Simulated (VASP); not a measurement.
# Ge2Sb2Te5: formation energy of a vacancy on the Ge site, part 2 of 5

Aim: the formation energy and local structure of a vacancy on the Ge site in Ge2Sb2Te5. The start is a computed cell from the Materials Project.

VASP 6.6.1, plane waves and PAW; the level of theory is named at each step.

So far. Step 2 (Relax the host again, on a new basis): The start already met the threshold, so nothing moved.

## Step 3: The supercell without the defect

Level of this step: PBEsol; plane waves and PAW (Te, Sb, Ge) (VASP).

System of this step: Ge2Sb2Te5. Symmetry: P-3m1, No. 164, trigonal system. The conventional cell has a = 4.244 Å, b = 4.244 Å, c = 16.620 Å, α = 90.00°, β = 90.00°, γ = 120.00°. Nearest to Te lie 3 Sb at 2.98 Å. Nearest to Te lie 3 Ge at 2.94 Å and 3 Sb at 3.16 Å. Nearest to Te lie 6 Ge at 2.98 Å. Nearest to Sb lie 6 Te at 2.98 to 3.16 Å. Nearest to Ge lie 6 Te at 2.94 to 2.98 Å. Farther neighbours and most contacts between anions are not listed.

The same cell, mesh and cutoff without the defect give the energy to subtract and, in a gapped host, the band edges to count from, so that most errors cancel.

The input, INCAR:

```
SYSTEM = Ge2Sb2Te5
PREC = Normal
ENCUT = 300
EDIFF = 1E-05
NELM = 120
ISMEAR = 1
SIGMA = 0.2
LREAL = Auto
ALGO = Fast
GGA = PS
NBANDS = 124
LORBIT = 11
LWAVE = .FALSE.
LCHARG = .FALSE.
KPAR = 4
LASPH = .TRUE.
```

The input, POSCAR:

```
Ge2Sb2Te5
1.0
    8.4886855642      0.0000000000      0.0000000000
   -4.2443427822      7.3514173434      0.0000000000
    0.0000000000      0.0000000000     16.6203038491
Te Sb Ge
20 8 8
Direct
    0.3333333333      0.1666666666      0.4210052386
    0.3333333333      0.6666666666      0.4210052386
    0.8333333333      0.1666666666      0.4210052386
    0.8333333333      0.6666666666      0.4210052386
    0.1666666666      0.3333333334      0.5789947614
    0.1666666666      0.8333333334      0.5789947614
    0.6666666666      0.3333333334      0.5789947614
    0.6666666666      0.8333333334      0.5789947614
    0.1666666666      0.3333333334      0.1996236641
    0.1666666666      0.8333333334      0.1996236641
    0.6666666666      0.3333333334      0.1996236641
    0.6666666666      0.8333333334      0.1996236641
    0.3333333333      0.1666666666      0.8003763359
    0.3333333333      0.6666666666      0.8003763359
    0.8333333333      0.1666666666      0.8003763359
    0.8333333333      0.6666666666      0.8003763359
    0.0000000000      0.0000000000      0.0000000000
    0.0000000000      0.5000000000      0.0000000000
    0.5000000000      0.0000000000      0.0000000000
    0.5000000000      0.5000000000      0.0000000000
    0.0000000000      0.0000000000      0.3192951099
    0.0000000000      0.5000000000      0.3192951099
    0.5000000000      0.0000000000      0.3192951099
    0.5000000000      0.5000000000      0.3192951099
    0.0000000000      0.0000000000      0.6807048901
    0.0000000000      0.5000000000      0.6807048901
    0.5000000000      0.0000000000      0.6807048901
    0.5000000000      0.5000000000      0.6807048901
    0.3333333333      0.1666666666      0.1017084389
    0.3333333333      0.6666666666      0.1017084389
    0.8333333333      0.1666666666      0.1017084389
    0.8333333333      0.6666666666      0.1017084389
    0.1666666666      0.3333333334      0.8982915611
    0.1666666666      0.8333333334      0.8982915611
    0.6666666666      0.3333333334      0.8982915611
    0.6666666666      0.8333333334      0.8982915611
```

The input, KPOINTS:

```
Automatic mesh
0
Gamma
3 3 2
0 0 0
```

PAW data sets: Te, Sb and Ge (PBE family, release 64).

On the command line:

```
$ mpirun -np 4 vasp_std
```

What it wrote:

```text
[banner, memory and clock lines left out]
running    4 mpi-ranks, on    1 nodes
 distrk:  each k-point on    1 cores,    4 groups
 distr:  one band on    1 cores,    1 groups

 POSCAR found type information on POSCAR TeSbGe
 POSCAR found :  3 types and      36 ions
 [... a notice as in an earlier step ...]

 LDA part: xc-table for (Slater+PW92), standard interpolation
 POSCAR, INCAR and KPOINTS ok, starting setup
 FFT: planning ... GRIDC
 FFT: planning ... GRID_SOFT
 FFT: planning ... GRID
 WAVECAR not read
 entering main loop
       N       E                     dE             d eps       ncg     rms          rms(c)
DAV:   1     0.676036247109E+03    0.67604E+03   -0.49544E+04  1488   0.803E+02
DAV:   2    -0.786583321576E+02   -0.75469E+03   -0.71898E+03  1772   0.160E+02
DAV:   3    -0.148922562499E+03   -0.70264E+02   -0.68314E+02  1792   0.495E+01
DAV:   4    -0.151082619080E+03   -0.21601E+01   -0.21326E+01  1848   0.929E+00
DAV:   5    -0.151154359798E+03   -0.71741E-01   -0.71577E-01  1860   0.163E+00    0.250E+01
RMM:   6    -0.150446030461E+03    0.70833E+00   -0.17765E+00  1699   0.164E+00    0.150E+01
RMM:   7    -0.151194847046E+03   -0.74882E+00   -0.19317E+00  1788   0.168E+00    0.638E+00
RMM:   8    -0.150262175744E+03    0.93267E+00   -0.76569E-01  1789   0.114E+00    0.720E-01
RMM:   9    -0.150256923362E+03    0.52524E-02   -0.10254E-01  1780   0.509E-01    0.438E-01
RMM:  10    -0.150256861027E+03    0.62334E-04   -0.15226E-02  1793   0.220E-01    0.149E-01
RMM:  11    -0.150257134376E+03   -0.27335E-03   -0.40264E-03  1927   0.995E-02    0.100E-01
RMM:  12    -0.150257132792E+03    0.15834E-05   -0.55205E-04  1902   0.445E-02    0.393E-02
RMM:  13    -0.150257115327E+03    0.17465E-04   -0.91744E-05  1712   0.180E-02    0.117E-02
RMM:  14    -0.150257114759E+03    0.56795E-06   -0.17875E-05  1246   0.860E-03
   1 F= -.15025711E+03 E0= -.15026557E+03  d E =0.253706E-01
```

It took 38 s on 4 MPI ranks of Intel Xeon 6975P-C (Granite Rapids), shared host; peak memory 1.7 GiB; 2.5 min of CPU time.

Parts of OUTCAR (step 3):

```text
  LATTYP: Found a hexagonal cell.
 ALAT       =     8.4886855642
 C/A-ratio  =     1.9579360931

The static configuration has the point symmetry D_3d.

 Found      6 irreducible k-points:

   k-points           NKPTS =      6   k-points in BZ     NKDIM =      6   number of bands    NBANDS=    124

   dimension x,y,z NGX =    36 NGY =   36 NGZ =   70
   dimension x,y,z NGXF=    72 NGYF=   72 NGZF=  140

   ENCUT  =  300.0 eV  22.05 Ry    4.70 a.u.  11.99 11.99 23.47*2*pi/ulx,y,z

   NELECT =     192.0000    total number of electrons

 E-fermi :   6.5521

 k-point     1 :       0.0000    0.0000    0.0000
  band No.  band energies     occupation
    ...
     92       5.6884      2.00000
     93       5.7595      2.00000
     94       5.7595      2.00000
     95       5.7595      2.00000
     96       6.5531      0.99124
     97       6.6351      0.35994
     98       6.6351      0.35994
     99       6.7137      0.01594
    100       6.9490     -0.01681
    101       6.9490     -0.01681
    ...

 k-point     2 :       0.3333    0.0000    0.0000
  band No.  band energies     occupation
    ...
     92       5.5758      2.00000
     93       5.5758      2.00000
     94       5.6783      2.00000
     95       5.8992      2.00004
     96       6.2966      2.07013
     97       7.0024     -0.00654
     98       7.0329     -0.00352
     99       7.3228     -0.00000
    100       7.4242     -0.00000
    101       7.4242     -0.00000
    ...

  Total        0.0750610      0.0750610      5.0271071     -0.0000000      0.0000000     -0.0000000
  in kB        0.1159510      0.1159510      7.7656575     -0.0000000      0.0000000     -0.0000000
  external PRESSURE =       2.6658532 kB  Pullay stress =       0.0000000 kB

  energy-cutoff  :      300.00
  volume of cell :     1037.17
      direct lattice vectors                 reciprocal lattice vectors
     8.488685564  0.000000000  0.000000000     0.117803869  0.068014095  0.000000000
    -4.244342782  7.351417343  0.000000000     0.000000000  0.136028191  0.000000000
     0.000000000  0.000000000 16.620303849     0.000000000  0.000000000  0.060167372

 POSITION                                       TOTAL-FORCE (eV/Angst)
 -----------------------------------------------------------------------------------
      2.12217      1.22524      6.99723         0.000000     -0.000000      0.059735
     -0.00000      4.90094      6.99723         0.000000     -0.000000      0.059735
      6.36651      1.22524      6.99723         0.000000     -0.000000      0.059735
      4.24434      4.90094      6.99723         0.000000     -0.000000      0.059735
     -0.00000      2.45047      9.62307        -0.000000      0.000000     -0.059735
     -2.12217      6.12618      9.62307        -0.000000      0.000000     -0.059735
      4.24434      2.45047      9.62307        -0.000000      0.000000     -0.059735
      2.12217      6.12618      9.62307        -0.000000      0.000000     -0.059735
     -0.00000      2.45047      3.31781         0.000000     -0.000000      0.013821
     -2.12217      6.12618      3.31781         0.000000      0.000000      0.013821
      4.24434      2.45047      3.31781        -0.000000     -0.000000      0.013821
      2.12217      6.12618      3.31781         0.000000     -0.000000      0.013821
      2.12217      1.22524     13.30250         0.000000      0.000000     -0.013821
     -0.00000      4.90094     13.30250        -0.000000      0.000000     -0.013821
      6.36651      1.22524     13.30250         0.000000      0.000000     -0.013821
      4.24434      4.90094     13.30250        -0.000000      0.000000     -0.013821
      0.00000      0.00000      0.00000         0.000000      0.000000      0.000000
     -2.12217      3.67571      0.00000         0.000000      0.000000      0.000000
      4.24434      0.00000      0.00000         0.000000      0.000000      0.000000
      2.12217      3.67571      0.00000         0.000000      0.000000      0.000000
      0.00000      0.00000      5.30678        -0.000000      0.000000     -0.050380
     -2.12217      3.67571      5.30678        -0.000000     -0.000000     -0.050380
      4.24434      0.00000      5.30678        -0.000000      0.000000     -0.050380
      2.12217      3.67571      5.30678        -0.000000     -0.000000     -0.050380
      0.00000      0.00000     11.31352         0.000000     -0.000000      0.050380
     -2.12217      3.67571     11.31352         0.000000      0.000000      0.050380
      4.24434      0.00000     11.31352         0.000000     -0.000000      0.050380
      2.12217      3.67571     11.31352         0.000000      0.000000      0.050380
      2.12217      1.22524      1.69043        -0.000000     -0.000000     -0.059339
     -0.00000      4.90094      1.69043         0.000000     -0.000000     -0.059339
      6.36651      1.22524      1.69043         0.000000     -0.000000     -0.059339
      4.24434      4.90094      1.69043         0.000000      0.000000     -0.059339
     -0.00000      2.45047     14.92988        -0.000000      0.000000      0.059339
     -2.12217      6.12618     14.92988         0.000000      0.000000      0.059339
      4.24434      2.45047     14.92988        -0.000000      0.000000      0.059339
      2.12217      6.12618     14.92988        -0.000000     -0.000000      0.059339
 -----------------------------------------------------------------------------------
    total drift:                                0.000002     -0.000000     -0.000000

  FREE ENERGIE OF THE ION-ELECTRON SYSTEM (eV)
  ---------------------------------------------------
  free  energy   TOTEN  =      -150.2571147594 eV

  energy  without entropy=     -150.2824853567  energy(sigma->0) =     -150.26557163

 total charge
# of ion       s       p       d       tot
------------------------------------------
    1        1.413   1.891   0.033   3.337
    2        1.413   1.891   0.033   3.337
    3        1.413   1.891   0.033   3.337
    4        1.413   1.891   0.033   3.337
    5        1.413   1.891   0.033   3.337
    6        1.413   1.891   0.033   3.337
    7        1.413   1.891   0.033   3.337
    8        1.413   1.891   0.033   3.337
    9        1.390   1.937   0.038   3.365
   10        1.390   1.937   0.038   3.365
   11        1.390   1.937   0.038   3.365
   12        1.390   1.937   0.038   3.365
   13        1.390   1.937   0.038   3.365
   14        1.390   1.937   0.038   3.365
   15        1.390   1.937   0.038   3.365
   16        1.390   1.937   0.038   3.365
   17        1.385   1.938   0.037   3.360
   18        1.385   1.938   0.037   3.360
   19        1.385   1.938   0.037   3.360
   20        1.385   1.938   0.037   3.360
   21        1.291   0.984   0.052   2.327
   22        1.291   0.984   0.052   2.327
   23        1.291   0.984   0.052   2.327
   24        1.291   0.984   0.052   2.327
   25        1.291   0.984   0.052   2.327
   26        1.291   0.984   0.052   2.327
   27        1.291   0.984   0.052   2.327
   28        1.291   0.984   0.052   2.327
   29        1.330   0.782   0.055   2.166
   30        1.330   0.782   0.055   2.166
   31        1.330   0.782   0.055   2.166
   32        1.330   0.782   0.055   2.166
   33        1.330   0.782   0.055   2.166
   34        1.330   0.782   0.055   2.166
   35        1.330   0.782   0.055   2.166
   36        1.330   0.782   0.055   2.166
--------------------------------------------------
tot         48.933  52.502   1.570 103.005

[... 1 part as in an earlier step ...]

[... 7 further parts left out ...]
```

This step gave:

```
electronic cycles       : 14
electrons               : 192
free energy (TOTEN)     : -150.2571 eV
energy at zero smearing : -150.2656 eV
Fermi energy            : 6.552 eV
```

Force (size) by element, in eV/Å:

| element | atoms | mean | spread (r.m.s.) | least | largest |
| --- | --- | --- | --- | --- | --- |
| Te | 20 | 0.0294 | 0.0253 | 0.0000 | 0.0597 |
| Sb | 8 | 0.0504 | 0.0000 | 0.0504 | 0.0504 |
| Ge | 8 | 0.0593 | 0.0000 | 0.0593 | 0.0593 |

The atoms with the largest values:

| atom | x, y, z (Å) | force (eV/Å) |
| --- | --- | --- |
| Te1 | 2.12, 1.23, 7.00 | 0.0000, 0.0000, 0.0597 |
| Te2 | 0.00, 4.90, 7.00 | 0.0000, 0.0000, 0.0597 |
| Te3 | 6.37, 1.23, 7.00 | 0.0000, 0.0000, 0.0597 |
| Te4 | 4.24, 4.90, 7.00 | 0.0000, 0.0000, 0.0597 |
| Te5 | 0.00, 2.45, 9.62 | 0.0000, 0.0000, -0.0597 |
| Te6 | -2.12, 6.13, 9.62 | 0.0000, 0.0000, -0.0597 |
| Te7 | 4.24, 2.45, 9.62 | 0.0000, 0.0000, -0.0597 |
| Te8 | 2.12, 6.13, 9.62 | 0.0000, 0.0000, -0.0597 |

A spacing of under 0.3 eV between levels on this mesh is not given as a gap, since the run was smeared as a metal.

The host is treated as a metal, as its relaxation found a gap under 0.3 eV or none, and only the neutral defect is run.

(Part 2 of 5 ends here.)

[Lines on the potential files, build, host, timing and source positions are cut from VASP's logs without a mark.]

[Logs are printed without paths, hosts, clocks, repeated set-up lines and the standing remarks that a program may print on its own settings, such as how far it seeks lower states.]

[Hosts, paths, dates, database ids (printed as entryN), source tags and the programs' standing remarks are cut or masked in the printed files.]

[In band tables of VASP the shares of atoms and orbitals are scaled to a sum of 1 inside the atoms' spheres.]

[Runs that stopped without an error message from VASP are left out.]
